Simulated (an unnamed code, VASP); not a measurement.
# Cross-check of InSe between VASP and the unnamed code, part 2 of 2

One calculation is typed for both programs; each brings its own data sets and cutoff. How far apart do they land?  The cell comes out of the VASP series on this material, whose earlier steps may have relaxed, scaled or displaced it; both programs get it as it stands.

VASP 6.6.1 and the unnamed code.

So far: The structure; VASP: relaxation of cell and atoms, PBEsol with D3(BJ).

## 3. The unnamed code: relaxation of cell and atoms, PBEsol with D3(BJ)

Level of this step: the unnamed code beside VASP: Kohn-Sham DFT, plane waves, PBEsol with D3(BJ) (unnamed code).

The unnamed code runs on its default PAW (the set named soft_2) files.

The same cell, functional, mesh and smearing now go to the unnamed code, which takes its cutoff from its data sets.

The input, input.yaml:

```yaml
crystal:
  lattice:
    - [1.9827988414, 1.1447694449, 8.0517382199]
    - [-1.9827988414, 1.1447694449, 8.0517382199]
    - [0.0, -2.2895388897, 8.0517382199]
  atoms:
    - { symbol: In, position: [0.8869855437, 0.8869855437, 0.8869855437] }
    - { symbol: In, position: [0.0007828636, 0.0007828636, 0.0007828636] }
    - { symbol: Se, position: [0.1670559558, 0.1670559558, 0.1670559558] }
    - { symbol: Se, position: [0.3874756369, 0.3874756369, 0.3874756369] }
hamiltonian:
  xc: pbesol
  pseudopotentials: { kind: paw }
  dispersion: d3bj
kpoints:
  mp_grid: { grid: [6, 6, 6] }
scf:
  occupations: { method: gaussian, width: 0.03 }
relax:
  f_tol: 0.01
  max_steps: 60
  cell: { stress_tol: 0.05 }
output:
  forces: true
  stress: true
  write_density: true
  write_potential: true
  elf: true
  volumetric_format: npy
```

Run with:

```sh
dft run input.yaml --threads 4 --pin off --max-ram 9216MiB --backend cpu --events-out ev --progress --plain --runs-dir out
```

Numbers of over 12 decimals in the logs are rounded to 6 here.

Log:

```text
basis.fft_grid_basis auto: the FFT boxes are laid along the combinations [[1, -1, 0], [0, 1, 0], [0, -1, 1]] of the cell's own vectors, 3.966, 8.371 and 3.966 Å long. The dense box has 27×60×27 points. Along the cell's own vectors, as sized, it would have 60×60×60, 4.94 times as many. Of the 6 symmetry operations that the crystal satisfies within crystal.symmetry.tolerance (time reversal apart; of a slab, those that  [...]
Engine: dft, aarch64-unknown-linux-gnu
Pseudopotentials: kind: paw
Pseudopotential: In, paw, valence charge 13, recommended cutoff 420 eV (normal), In.paw
Pseudopotential: Se, paw, valence charge 16, recommended cutoff 420 eV (normal), Se.paw
Functional definition: PBEsol
  exchange = pbesol_x
  correlation = pbesol_c
Crystal: 4 atoms, lattice volume = 109.657 Å³
Basis set: ecut = 420 eV, 2157 PW (Γ), FFT grids on a1−a2, a2, −a2+a3, exchange–correlation on 54×120×54 points (8 copies of the dense FFT grid, shifted against one another)
Bands: 35, of which v1, the nominal top of the filled ones, is band 29 counted from 1 (28 counted from 0)
Symmetry: 6 space group operations
Space group: R3m (ITA 160), of the structure as read, at distance tolerance 4.8e-5 Å
k-points: 32 of 216 (time reversal used)
Non-local potential: In, projectors of the file, l = 0: 2, l = 1: 2, l = 2: 2, l = 3: 2
Non-local potential: Se, projectors of the file, l = 0: 2, l = 1: 2, l = 2: 3, l = 3: 1
PAW form: soft (Blöchl's): semilocal exchange-correlation on the pseudo side does not see the compensation charge
PAW frozen core: In, regenerated for the run's functional, and the local potential with it (the file was generated under x = pbe(κ = 0.804, μ = 0.219515), c = pbe(β = 0.066725))
PAW frozen core: Se, regenerated for the run's functional, and the local potential with it (the file was generated under x = pbe(κ = 0.804, μ = 0.219515), c = pbe(β = 0.066725))
PAW one-centre angular grid: In, 590 points (default); XC on 64 Gauss nodes
PAW one-centre angular grid: Se, 590 points (default); XC on 64 Gauss nodes
Initial density: superposition of atomic densities (neutral atoms: chi_scale 0, normalization atom), corrected by the library's trained network
Initial wavefunctions: pseudopotential atomic-orbital guess
Functional: x = pbesol(κ = 0.804, μ = 0.123457), c = pbesol(β = 0.046)
SCF iter   1: F=—  HF=-21902.364294 eV  |F-HF|=—  |Δ(HF+E_count)|=         —  Δρ=4.25e-3  dr2=4.23e-2  ethr=1.77e-3  ⟨swp⟩=7.0  Hψ=4815  notcnv=0
preconditioner: auto → Resta (q_TF=auto, 2.454 Å⁻¹)  ε∞=3.4  [insulator: Δε(μ)=0.312 eV  Ē_g=13.973 eV  σ=0.030 eV  W_gap=1.00  n_scr=30 (ndim 8)  ℏωp=21.9 eV  f_vac=0.056  D(μ)=0.00/eV (n_scr^D=0)  ε∞_Penn≈3.4]
SCF iter   2: F=—  HF=-21902.353387 eV  |F-HF|=—  |Δ(HF+E_count)|=   1.09e-2  Δρ=1.56e-3  dr2=2.77e-3  ethr=7.29e-5  ⟨swp⟩=2.7  Hψ=1587  notcnv=0  defer=38
SCF iter   3: F=—  HF=-21902.352950 eV  |F-HF|=—  |Δ(HF+E_count)|=   4.38e-4  Δρ=6.40e-4  dr2=5.38e-4  ethr=4.78e-6  ⟨swp⟩=2.4  Hψ=1877  notcnv=0  defer=38
SCF iter   4: F=—  HF=-21902.352985 eV  |F-HF|=—  |Δ(HF+E_count)|=   3.54e-5  Δρ=2.06e-4  dr2=5.24e-5  ethr=9.28e-7  ⟨swp⟩=2.0  Hψ=1302  notcnv=0  defer=38
SCF iter   5: F=—  HF=-21902.353009 eV  |F-HF|=—  |Δ(HF+E_count)|=   2.35e-5  Δρ=4.14e-5  dr2=2.56e-6  ethr=9.03e-8  ⟨swp⟩=2.0  Hψ=2010  notcnv=0  defer=38
SCF iter   6: F=—  HF=-21902.353010 eV  |F-HF|=—  |Δ(HF+E_count)|=   8.93e-7  Δρ=1.91e-5  dr2=4.61e-7  ethr=4.41e-9  ⟨swp⟩=2.0  Hψ=2010  notcnv=0  defer=38
SCF iter   7: F=-21902.353010 eV  HF=-21902.353010 eV  |F-HF|=3.33e-8  |Δ(HF+E_count)|=   4.63e-7  Δρ=4.90e-6  dr2=3.14e-8  ethr=1.72e-10  ⟨swp⟩=8.7  Hψ=7759  notcnv=0
SCF 1 converged in 7 iterations: F = -21902.353010 eV  dr2 = 3.14e-8
  greatest PAW one-centre occupation: 1.000 electrons in one spin orbital (limit 2), on the Se atom at site 2 (counted from 0), in its partial waves of l = 2
relax step   1: F+E_penalty+E_count = -21902.35301006 eV  Δ(F+E_penalty+E_count) = +0.000e0 eV  max|allowed force component| = 2.236e-2 eV/Å  Δτ_max = 0.0000 Å  P = -0.087 GPa  Ω = 109.657 Å³  (7 SCF iters, dr2 threshold 1.00e-7 eV, accepted)
[...]
relax step   2: F+E_penalty+E_count = -21902.35291957 eV  Δ(F+E_penalty+E_count) = +9.049e-5 eV  max|allowed force component| = 3.407e-2 eV/Å  Δτ_max = 0.0091 Å  P = +0.070 GPa  Ω = 109.688 Å³  energy of the carried Pulay correction = -5.822e-6 eV  (6 SCF iters, dr2 threshold 3.13e-8 eV, rejected (line search))
[...]
relax step   3: F+E_penalty+E_count = -21902.35309877 eV  Δ(F+E_penalty+E_count) = -8.871e-5 eV  max|allowed force component| = 3.573e-3 eV/Å  Δτ_max = 0.0024 Å  P = +0.001 GPa  Ω = 109.585 Å³  energy of the carried Pulay correction = +1.389e-5 eV  (8 SCF iters, accepted)
[...]
relax step   4: F+E_penalty+E_count = -21902.35308552 eV  Δ(F+E_penalty+E_count) = +1.325e-5 eV  max|allowed force component| = 3.577e-3 eV/Å  Δτ_max = 0.0000 Å  P = +0.001 GPa  Ω = 109.585 Å³  stress off target by 5.52e-3 GPa  SCF on the basis re-selected at this cell (its energy is not comparable with the rows above)  (3 SCF iters)
basis re-selected at this cell: Δ(F+E_penalty+E_count) = +1.325e-5 eV, ΔP = +0.000 GPa vs the last step (what re-selecting the basis moved, of the pressure what is left beyond the Pulay correction that the steps carried, after the strain that the cell walked since its last selection, with what the two solves' SCF thresholds leave and, on support functions, any second-order correction that the steps lacked; it is no m [...]
SCF converged after 3 iterations
Free energy (F): -21902.353086 eV
Harris-Foulkes:  -21902.353086 eV  (|F-HF|=2.91e-11)
Internal energy: -21902.353086 eV  (E = F + TS)
E sigma→0 (E₀):  -21902.353086 eV
Fermi energy:    8.249245 eV
--- Per-component energies (eV) ---
  E_band       = -875.301146
  E_kinetic    = 724.949933
  E_local      = -7657.643888  (includes V_loc(G=0)·N_el)
  E_nonlocal   = -448.480896
  E_hartree    = 3536.270615
  E_xc         = -633.947695
  E_vxc        = -396.390327  (∫ρ·V_xc dr)
  E_paw        = -11903.967389  (= ΣΔE_a)
  E_vpaw       = -170.276310  (= ΣTr[D̂ρ^β])
  E_aug_tail   = -0.001147  (compensation charges beyond the density's cutoff)
  E_ewald      = -5520.784127
  E_disp       = -1.237197  (pairwise vdW)
  E_core_change = 2.488706  (= ΣΔE_core)
  E_smearing   = -0.000000  (= −TS)
  E_closure    = 0.000000  (closes the sum)
  Σ components = -21902.353086   (vs F -21902.353086, Δ=0.00e0)
--- Forces (eV/Å), atoms counted from 1 ---
  atom   1  In    -0.00000000     0.00000000     0.00354217
  atom   2  In     0.00000000    -0.00000000    -0.00357697
  atom   3  Se     0.00000000    -0.00000000    -0.00086050
  atom   4  Se     0.00000000     0.00000000     0.00089526
  max |Σ_I F_I| component: 3.72e-8 eV/Å
--- Stress (GPa, compression-positive) ---
       -0.001117       0.000000       0.000000
        0.000000      -0.001117       0.000000
        0.000000       0.000000       0.005520
  P = ⅓ Tr σ = 0.0011 GPa (0.011 kbar)
--- Band table (eV; the first three rows and the last of 32) ---
  k-point 0: bands = [... 25 lower, 6.6073, 6.6073, 6.8479, 6.8479, 10.0084, 10.1499, 12.3749, 12.3749, ... 2 higher]
  k-point 1: bands = [... 25 lower, 6.2316, 6.2549, 6.5734, 6.8932, 10.2633, 10.7163, 11.7522, 12.4465, ... 2 higher]
  k-point 2: bands = [... 25 lower, 5.7184, 5.9618, 6.0526, 6.7005, 9.3671, 10.1144, 11.6607, 12.2992, ... 2 higher]
  k-point 31: bands = [... 25 lower, 6.5350, 6.9332, 6.9332, 8.0865, 8.4120, 10.2398, 12.2347, 12.2347, ... 2 higher]
--- Relaxed structure (3 steps of the walk, 2 accepted, 1 SCFs on fresh bases) ---
  F+E_penalty+E_count = -21902.35308552 eV   max|allowed force component| = 3.577e-3 eV/Å   (the final SCF, on the basis selected at the relaxed cell)
  cell:  # Å, volume = 109.5845 Å³
    - [1.982050, 1.144337, 8.052475]
    - [-1.982050, 1.144337, 8.052475]
    - [0, -2.288674, 8.052475]
  atoms:
    - { symbol: In, position: [0.886983, 0.886983, 0.886983] }
    - { symbol: In, position: [0.000783766, 0.000783766, 0.000783766] }
    - { symbol: Se, position: [0.167154, 0.167154, 0.167154] }
    - { symbol: Se, position: [0.387379, 0.387379, 0.387379] }
```

The job ended after 14 s (4 threads of Arm Neoverse V1, shared host; peak memory 0.46 GiB).

## 4. Differences

Known differences besides the PAW data sets themselves: both relaxations stop at a tolerance, which leaves soft axes loose, and VASP keeps its plane-wave basis; the data sets hold 58 valence electrons in the unnamed code (default PAW (the set named soft_2) files) and 38 in VASP; the cutoff is 420 eV in the unnamed code and 450 eV in VASP; the unnamed code makes its cores anew for this functional, VASP keeps those of its PBE data sets; VASP leaves aspherical gradient terms in its spheres out (LASPH is not set), the unnamed code keeps them; the unnamed code adds a Pulay correction to the stress that steers its cell, VASP none. Total energies have different zeros and are not compared.

Compared:

```tsv
quantity	unnamed code	VASP	difference
volume (Å³)	109.58	109.66	-0.07 %
edge a after relaxation, in the typed setting (Å)	8.371	8.371	+0.01 %
```

The walks stopped with 0.00 GPa left in the unnamed code and 0.02 GPa in VASP; each walk ends within a tolerance, so the volume difference is uncertain by about these residues over the bulk modulus, most in soft cells.

## 5. Results

* difference in volume (relaxation of cell and atoms, PBEsol with D3(BJ)): -0.066 %

What this shows: The difference in volume is -0.066 % (relaxation of cell and atoms, PBEsol with D3(BJ)), within the 1.2 % picked in this series as the mark of a large difference, as far as the stopping tolerances let one tell. Differences of this kind measure data sets and numerical settings, not the functional's error against experiment.

[Lines on the potential files, build, host, timing and source positions are cut from VASP's logs without a mark.]

[Logs are printed without paths, hosts, clocks, repeated set-up lines and the standing remarks that a program may print on its own settings, such as how far it seeks lower states.]

[Hosts, paths, dates, database ids (printed as entryN), source tags and the programs' standing remarks are cut or masked in the printed files.]
